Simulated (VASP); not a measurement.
A run of VASP 6.6.1 is set up as follows.

The input INCAR:

```
ALGO = Normal ; EDIFF = 1E-6
ENCUT = 520 ; GGA = PS
ISIF = 2 ; ISMEAR = -1
LASPH = True ; LCHARG = True
LELF = True ; LREAL = Auto
LVHAR = True ; LWAVE = False
NBANDS = 42 ; NELM = 80
PREC = Accurate ; SIGMA = 0.05
```

Contents of KPOINTS:

```
k-points
0
Gamma
  2 2 2
```

Contents of POSCAR:

```
NaB3H8
1.0
    8.1508370000      0.0000000000      0.0000000000
    0.0000000000      5.7501200000      0.0000000000
    0.0000000000      0.0000000000      4.6848460000
Na B H
2 6 16
Direct
    0.4416356259      0.5923354643      0.5852273479
    0.0674286579      0.4526514229      0.1031410638
    0.4095407625      0.2095260621     -0.0131487780
    0.5966135748      0.2899939480      0.0862781829
    0.0887025467      0.6978636968      0.6411309998
    0.8660092209      0.7569407247      0.7517643056
    0.5359326901      0.9911271417      0.1384677319
   -0.0058030850     -0.0151301190      0.6483244060
    0.3491175201      0.2246909630      0.7625864329
    0.6919044020      0.3521143907      0.8971266078
    0.1715897398      0.8373912197      0.5090455481
    0.7603268229      0.7268891780      0.5711607169
    0.3065329364      0.2744638373      0.1749043619
    0.5969693665      0.4229129131      0.2965305583
    0.0479582649      0.5447712396      0.4781160363
    0.8294853645      0.6818640307      1.0026370130
    0.3648214288      0.0174431142      0.0666190522
    0.6676124182      0.1226583097      0.2208823940
    0.1861771987      0.6203174890      0.7868134833
    0.8508574027      0.9823968891      0.7963975764
    0.4780858702      0.9130418148      0.3727977398
    0.0757222847      0.0944328118      0.8229726228
    0.5698310493      0.8343130230     -0.0455297784
   -0.0571352365      0.0717550242      0.4219989302
```

Potentials or basis: VASP PAW PBE potentials, release 64 (Na_pv, B, H).

Run with:

```sh
$ cat potpaw_PBE.64/Na_pv/POTCAR potpaw_PBE.64/B/POTCAR potpaw_PBE.64/H/POTCAR > POTCAR
$ mpirun -np 1 vasp_std > vasp.out
```

Question: Estimate the pressure.

Answer: 0.1 GPa.

Question: What does it give for the band gap on the k mesh?

Answer: 5.27 eV (least direct gap 5.36 eV).

Question: Predict the largest force.

Answer: 2.704 eV/Å.

Forces on the atoms (eV/Å):
```
Na   0.170 -0.231  0.178
Na  -0.332 -0.576 -0.420
B   -1.819  0.740  1.668
B    0.924  0.741  0.601
B   -2.054  0.558 -1.667
B    0.211  0.071  0.915
B   -1.100 -1.080 -0.532
B   -0.145  0.180  0.250
H   -0.073 -0.005 -1.345
H   -0.206 -0.374  0.298
H   -0.087  0.366 -0.555
H    0.246 -0.432  0.074
H    0.288  0.413 -0.373
H    0.265 -0.404 -0.565
H   -0.072  0.187  0.482
H    0.665  0.376 -1.183
H   -0.120 -0.865 -0.126
H    0.491 -0.424  0.064
H    1.079 -0.400  1.773
H    0.092 -0.274  0.133
H    0.852  0.594 -0.713
H   -0.120  0.067 -0.405
H    0.198  0.917  1.019
H    0.646 -0.144  0.430
```

Caveat: the k points lie up to 0.67 Å⁻¹ apart; the atoms stand as in a frame of molecular dynamics; the PAW data sets were made with another functional, which shifts forces and pressure a little. A k mesh can miss the band edges.

Time and hardware: a run of the PBEsol single point behind this (24 atoms in its input) took 66 s of wall time on one MPI rank of Intel Xeon 6975P-C (Granite Rapids). The host was shared, so the time is rough.
